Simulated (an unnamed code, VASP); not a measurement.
**CdF2 in two plane-wave programs**

Wanted: the spread between two codes on one cell, functional and k mesh. The cell is taken from a series of runs on this material, whose earlier steps may have relaxed, scaled, displaced or heated it; both programs get it as it stands.

Main program and level: unnamed code; plane waves, with VASP 6.6.1 beside it; LDA.

**1. Starting point**

The structure is cubic, space group Fm-3m (No. 225). Conventional cell: a = 5.388 Å, b = 5.388 Å, c = 5.388 Å, α = 90.00°, β = 90.00°, γ = 90.00°. Cd has 8 F at 2.33 Å nearest. Nearest to F lie 4 Cd at 2.33 Å. Farther neighbours and most contacts between anions are not listed.

**2. The unnamed code: G0W0 gap, LDA**

The unnamed code runs on its PAW soft_1 files.

Quasiparticle shifts depend on high empty states and on the cores, so they are the hardest test of two PAW sets.

The input, input.yaml:

```yaml
crystal:
  lattice:
    - [0.0, 5.388, 5.388]
    - [5.388, 0.0, 5.388]
    - [5.388, 5.388, 0.0]
  atoms:
    - { symbol: Cd, position: [0.0, 0.0, 0.0] }
    - { symbol: Cd, position: [0.0, 0.0, 0.5] }
    - { symbol: Cd, position: [0.0, 0.5, 0.0] }
    - { symbol: Cd, position: [0.0, 0.5, 0.5] }
    - { symbol: Cd, position: [0.5, 0.0, 0.0] }
    - { symbol: Cd, position: [0.5, 0.0, 0.5] }
    - { symbol: Cd, position: [0.5, 0.5, 0.0] }
    - { symbol: Cd, position: [0.5, 0.5, 0.5] }
    - { symbol: F, position: [0.125, 0.125, 0.125] }
    - { symbol: F, position: [0.125, 0.125, 0.625] }
    - { symbol: F, position: [0.125, 0.625, 0.125] }
    - { symbol: F, position: [0.125, 0.625, 0.625] }
    - { symbol: F, position: [0.625, 0.125, 0.125] }
    - { symbol: F, position: [0.625, 0.125, 0.625] }
    - { symbol: F, position: [0.625, 0.625, 0.125] }
    - { symbol: F, position: [0.625, 0.625, 0.625] }
    - { symbol: F, position: [0.375, 0.375, 0.375] }
    - { symbol: F, position: [0.375, 0.375, 0.875] }
    - { symbol: F, position: [0.375, 0.875, 0.375] }
    - { symbol: F, position: [0.375, 0.875, 0.875] }
    - { symbol: F, position: [0.875, 0.375, 0.375] }
    - { symbol: F, position: [0.875, 0.375, 0.875] }
    - { symbol: F, position: [0.875, 0.875, 0.375] }
    - { symbol: F, position: [0.875, 0.875, 0.875] }
kpoints:
  mp_grid: { grid: [2, 2, 2] }
hamiltonian:
  xc: lda
  pseudopotentials: { kind: paw, paw: { folder: soft_1 }, xc_functional: pbe }
scf:
  occupations: { method: fixed }
gw:
  n_empty_bands: 179
  ecut_chi: 52
  qp_bands: [v5, c5]
  qp_kpoints: band_edges
  screening: { model: contour_deformation }
```

The run is started by

```bash
$ dft run input.yaml --threads 2 --pin off --max-ram 92160MiB --backend cuda --events-out ev --progress --plain --runs-dir out --devices 1 --max-vram 13GiB
```

Numbers of over 12 decimals in the logs are rounded to 6 here.

What it wrote:

```text
GPUs: using 1 of 1 available (devices: 1).
Engine: dft, x86_64-unknown-linux-gnu
Pseudopotentials: kind: paw
Pseudopotential: Cd, paw, valence charge 20, recommended cutoff 420 eV (normal), soft_1/Cd.paw
Pseudopotential: F, paw, valence charge 7, recommended cutoff 420 eV (normal), soft_1/F.paw
Functional definition: SPW92
  exchange = slater_x
  correlation = pw_c
device memory: the entry about to start is reckoned to put 4.0 GiB on a device that reports 42.1 GiB free (of which the cap on the GPU budget leaves the run 13.0 GiB)
GPU FFT provider: cuFFT
GPU libraries: cuBLAS 13.8.2, cuFFT 12.4.0, cuSOLVER 12.3.4
Crystal: 24 atoms, lattice volume = 312.833 Å³
Basis set: ecut = 420 eV, 6183 PW (Γ)
Bands: 164, of which v1, the nominal top of the filled ones, is band 136 counted from 1 (135 counted from 0)
Symmetry: 384 space group operations
Space group: Fm-3m (ITA 225), of the structure as read, at distance tolerance 6.8e-5 Å
k-points: 3 of 8
Non-local potential: Cd, projectors of the file, l = 0: 3, l = 1: 2, l = 2: 2, l = 3: 1
Non-local potential: F, projectors of the file, l = 0: 2, l = 1: 2, l = 2: 1
PAW form: soft (Blöchl's): semilocal exchange-correlation on the pseudo side does not see the compensation charge
PAW frozen core: Cd, regenerated for the run's functional, and the local potential with it (the file was generated under x = pbe(κ = 0.804, μ = 0.219515), c = pbe(β = 0.066725))
PAW frozen core: F, regenerated for the run's functional, and the local potential with it (the file was generated under x = pbe(κ = 0.804, μ = 0.219515), c = pbe(β = 0.066725))
PAW one-centre angular grid: Cd, 590 points (default); XC on 64 Gauss nodes
PAW one-centre angular grid: F, 110 points (default); XC on 64 Gauss nodes
Initial density: superposition of atomic densities (chi_scale 0.1, normalization cell, long waves kept (reshape's long-wave potential 0.00 eV rms))
Initial wavefunctions: pseudopotential atomic-orbital guess
GPU buffer pool allocated for 157464 grid points (all kernels)
GPU transforms: local potential and band sums: pruned to the plane-wave sphere, on 50×54×54
Functional: x = slater, c = lda
SCF iter   1: F=—  HF=-77696.478981 eV  |F-HF|=—  |Δ(HF+E_count)|=         —  Δρ=2.30e-1  dr2=1.41e2  ethr=3.10e-3  ⟨swp⟩=4.0  Hψ=1498  notcnv=0  defer=60
preconditioner: auto → Resta (q_TF=auto, 2.665 Å⁻¹)  ε∞=4.3  [insulator: Δε(μ)=2.784 eV  Ē_g=16.571 eV  n_scr=112 (ndim 8)  ℏωp=30.3 eV  f_vac=0.099  ε∞_Penn≈4.3]
SCF iter   2: F=—  HF=-77654.119049 eV  |F-HF|=—  |Δ(HF+E_count)|=    4.24e1  Δρ=6.73e-2  dr2=8.94e0  ethr=3.10e-3  ⟨swp⟩=3.7  Hψ=1108  notcnv=0  defer=75
SCF iter   3: F=—  HF=-77651.843994 eV  |F-HF|=—  |Δ(HF+E_count)|=    2.28e0  Δρ=2.51e-2  dr2=2.13e0  ethr=3.10e-3  ⟨swp⟩=2.7  Hψ=827  notcnv=0  defer=72
SCF iter   4: F=—  HF=-77651.136177 eV  |F-HF|=—  |Δ(HF+E_count)|=   7.08e-1  Δρ=9.44e-3  dr2=3.53e-1  ethr=7.83e-4  ⟨swp⟩=2.3  Hψ=696  notcnv=0  defer=75
SCF iter   5: F=—  HF=-77651.016065 eV  |F-HF|=—  |Δ(HF+E_count)|=   1.20e-1  Δρ=2.17e-3  dr2=1.92e-2  ethr=1.30e-4  ⟨swp⟩=2.3  Hψ=841  notcnv=0  defer=75
SCF iter   6: F=—  HF=-77651.015914 eV  |F-HF|=—  |Δ(HF+E_count)|=   1.51e-4  Δρ=5.53e-4  dr2=1.26e-3  ethr=7.04e-6  ⟨swp⟩=3.0  Hψ=762  notcnv=0  defer=75
SCF iter   7: F=—  HF=-77651.016188 eV  |F-HF|=—  |Δ(HF+E_count)|=   2.75e-4  Δρ=1.21e-4  dr2=4.88e-5  ethr=4.65e-7  ⟨swp⟩=2.0  Hψ=688  notcnv=0  defer=60
SCF iter   8: F=—  HF=-77651.016235 eV  |F-HF|=—  |Δ(HF+E_count)|=   4.63e-5  Δρ=1.85e-5  dr2=9.41e-7  ethr=1.79e-8  ⟨swp⟩=2.0  Hψ=610  notcnv=0  defer=60
SCF iter   9: F=-77651.016236 eV  HF=-77651.016236 eV  |F-HF|=1.57e-9  |Δ(HF+E_count)|=   1.23e-6  Δρ=2.57e-6  dr2=1.20e-8  ethr=3.68e-11  ⟨swp⟩=10.7  Hψ=1894  notcnv=0
SCF 1 converged in 9 iterations: F = -77651.016236 eV  dr2 = 1.20e-8
  greatest PAW one-centre occupation: 1.000 electrons in one spin orbital (limit 2), on the Cd atom at site 7 (counted from 0), in its partial waves of l = 0
device memory: the entry about to start is reckoned to put 4.6 GiB (of the 4.7 GiB reckoned in all, the device holds 0.1 GiB already) on a device that reports 41.8 GiB free (of which the cap on the GPU budget leaves the run 12.9 GiB)
NSCF: frozen V_eff on 3 k-points
the band table was solved once the SCF had ended and its energy, with any forces and stress, was formed, with the checks that follow a solve (1515 applications of the Hamiltonian). They found nothing against the state; the energy, forces and stress were not computed again (output.eigenvalues in the input reference)
device memory: the entry about to start is reckoned to put 3.3 GiB on a device that reports 41.9 GiB free (of which the cap on the GPU budget leaves the run 13.0 GiB)
NSCF: frozen V_eff on 3 k-points
G₀W₀ screening: q 1/3
[... further progress lines ...]
device memory: the entry about to start is reckoned to put 1.5 GiB on a device that reports 37.6 GiB free (of which the cap on the GPU budget leaves the run 13.0 GiB)
[...]
NSCF: frozen V_eff on 1 k-points
SCF converged after 9 iterations
Free energy (F): -77651.016236 eV
Harris-Foulkes:  -77651.016236 eV  (|F-HF|=1.57e-9)
Internal energy: -77651.016236 eV  (E = F + TS)
E sigma→0 (E₀):  -77651.016236 eV
Fermi energy:    5.987527 eV
--- Per-component energies (eV) ---
  E_band       = -3943.912282
  E_kinetic    = 6658.513937
  E_local      = -34136.481584  (includes V_loc(G=0)·N_el)
  E_nonlocal   = 2477.248097
  E_hartree    = 14925.550636
  E_xc         = -2437.070821
  E_vxc        = -3112.417068  (∫ρ·V_xc dr)
  E_paw        = -34795.883764  (= ΣΔE_a)
  E_vpaw       = -5681.876381  (= ΣTr[D̂ρ^β])
  E_aug_tail   = 0.015746  (compensation charges beyond the density's cutoff)
  E_ewald      = -30350.853066
  E_core_change = 7.944583  (= ΣΔE_core)
  E_smearing   = -0.000000  (= −TS)
  E_closure    = 0.000000  (closes the sum)
  Σ components = -77651.016236   (vs F -77651.016236, Δ=0.00e0)
--- Band table (eV) ---
  k-point 0: bands = [... 132 lower, 5.8963, 5.8963, 5.8963, 5.8963, 8.7947, 12.9258, 12.9258, 12.9258, ... 24 higher]
  k-point 1: bands = [... 132 lower, 5.7410, 5.7410, 5.7410, 5.7410, 10.7091, 10.7091, 13.1310, 13.1310, ... 24 higher]
  k-point 2: bands = [... 132 lower, 5.6694, 5.6694, 5.9875, 5.9875, 11.0417, 11.0417, 12.4809, 12.4809, ... 24 higher]
--- G₀W₀: contour deformation, 6 samples at zero and on the imaginary axis and 2 off it, 8 q-points, 179 empty bands' worth ---
  eigenvalues of the whole cell's RPA ε∞ on this k-mesh (on a slab, of 1 + 4πα/V) = 2.9084, 2.9084, 2.9084; static W/v taken at q = 0 is 0.343834
  bands read: the sum over 315 bands ends inside a degenerate multiplet in 3 slots, whose members it reads at an even weight; the widest, k=1: bands 315 to 320 (counted from 1) at 1/6 each
  gw.qp_kpoints: band_edges: 3 of 3 stored k-points solved, in 1 pass; an edge of the gap read off the rows below is read off those points alone
  `?` marks the rows in doubt; gw_qp.tsv's column doubts and the gw_qp event give each row's grounds
    ik  band        ε_KS         Σx   Σc(E_QP)       V_xc       Z   E_QP_lin       E_QP  E_QP is
     0   132      5.8963   -33.3714     5.9011   -26.1814  0.7652     4.5774     4.6074  root
     0   133      5.8963   -33.3714     5.9011   -26.1814  0.7652     4.5774     4.6074  root
     0   134      5.8963   -33.3714     5.9011   -26.1814  0.7652     4.5774     4.6074  root
     0   135      5.8963   -33.3714     5.9011   -26.1814  0.7652     4.5774     4.6074  root
     0   136      5.8963   -33.3714     5.9011   -26.1814  0.7652     4.5774     4.6074  root
     0   137      8.7947    -9.4185    -3.3870   -14.5405  0.8533    10.5606    10.5297  root
     0   138     12.9258   -13.3185    -3.5935   -19.2165  0.8189    15.3303    15.2304  root
     0   139     12.9258   -13.3185    -3.5935   -19.2165  0.8189    15.3303    15.2304  root
     0   140     12.9258   -13.3185    -3.5935   -19.2165  0.8189    15.3303    15.2304  root
     0   141     12.9258   -13.3185    -3.5935   -19.2165  0.8189    15.3303    15.2304  root
     1   132      5.7410   -33.5816     5.8823   -26.3705  0.7665     4.3796     4.4121  root
     1   133      5.7410   -33.5816     5.8823   -26.3705  0.7665     4.3796     4.4121  root
     1   134      5.7410   -33.5816     5.8823   -26.3705  0.7665     4.3796     4.4121  root
     1   135      5.7410   -33.5816     5.8823   -26.3705  0.7665     4.3796     4.4121  root
     1   136      5.7410   -33.5816     5.8823   -26.3705  0.7665     4.3796     4.4121  root
     1   137     10.7091   -12.4846    -3.0249   -17.3506  0.8346    12.5903    12.5502  root
     1   138     10.7091   -12.4846    -3.0249   -17.3506  0.8346    12.5903    12.5502  root
     1   139     13.1310   -12.7236    -3.7004   -18.7341  0.8202    15.5445    15.4411  root ?
     1   140     13.1310   -12.7236    -3.7004   -18.7341  0.8202    15.5445    15.4411  root ?
     1   141     13.1310   -12.7236    -3.7004   -18.7341  0.8202    15.5445    15.4411  root ?
     2   132      5.6694   -33.3092     5.8750   -26.1108  0.7654     4.3136     4.3460  root
     2   133      5.6694   -33.3092     5.8750   -26.1108  0.7654     4.3136     4.3460  root
     2   134      5.6694   -33.3092     5.8750   -26.1108  0.7654     4.3136     4.3460  root
     2   135      5.9875   -33.4983     5.9143   -26.3058  0.7657     4.6803     4.7094  root
     2   136      5.9875   -33.4983     5.9143   -26.3058  0.7657     4.6803     4.7094  root
     2   137     11.0417   -11.8460    -3.2260   -16.9806  0.8354    12.9962    12.9503  root
     2   138     11.0417   -11.8460    -3.2260   -16.9806  0.8354    12.9962    12.9503  root
     2   139     12.4809   -12.8261    -3.4373   -18.4162  0.8238    14.7066    14.6337  root
     2   140     12.4809   -12.8261    -3.4373   -18.4162  0.8238    14.7066    14.6337  root
     2   141     12.4809   -12.8261    -3.4373   -18.4162  0.8238    14.7066    14.6337  root
```

The job ended after 19 s (1 × NVIDIA H100 80GB HBM3 (shared by up to 6 runs) with 2 threads of AMD EPYC 7R13 (Zen 3), shared host; peak memory 1.3 GiB).

Reading the cycles: dr2 is the Hartree energy of the density residual (eV), the measure of convergence; HF is the Harris–Foulkes estimate of the energy, which meets the free energy F at convergence.

[end of part 1 of 2]

[Lines on the potential files, build, host, timing and source positions are cut from VASP's logs without a mark.]

[Logs are printed without paths, hosts, clocks, repeated set-up lines and the standing remarks that a program may print on its own settings, such as how far it seeks lower states.]

[Hosts, paths, dates, database ids (printed as entryN), source tags and the programs' standing remarks are cut or masked in the printed files.]

[VASP runs that did not converge can be left out without a line of their own.]
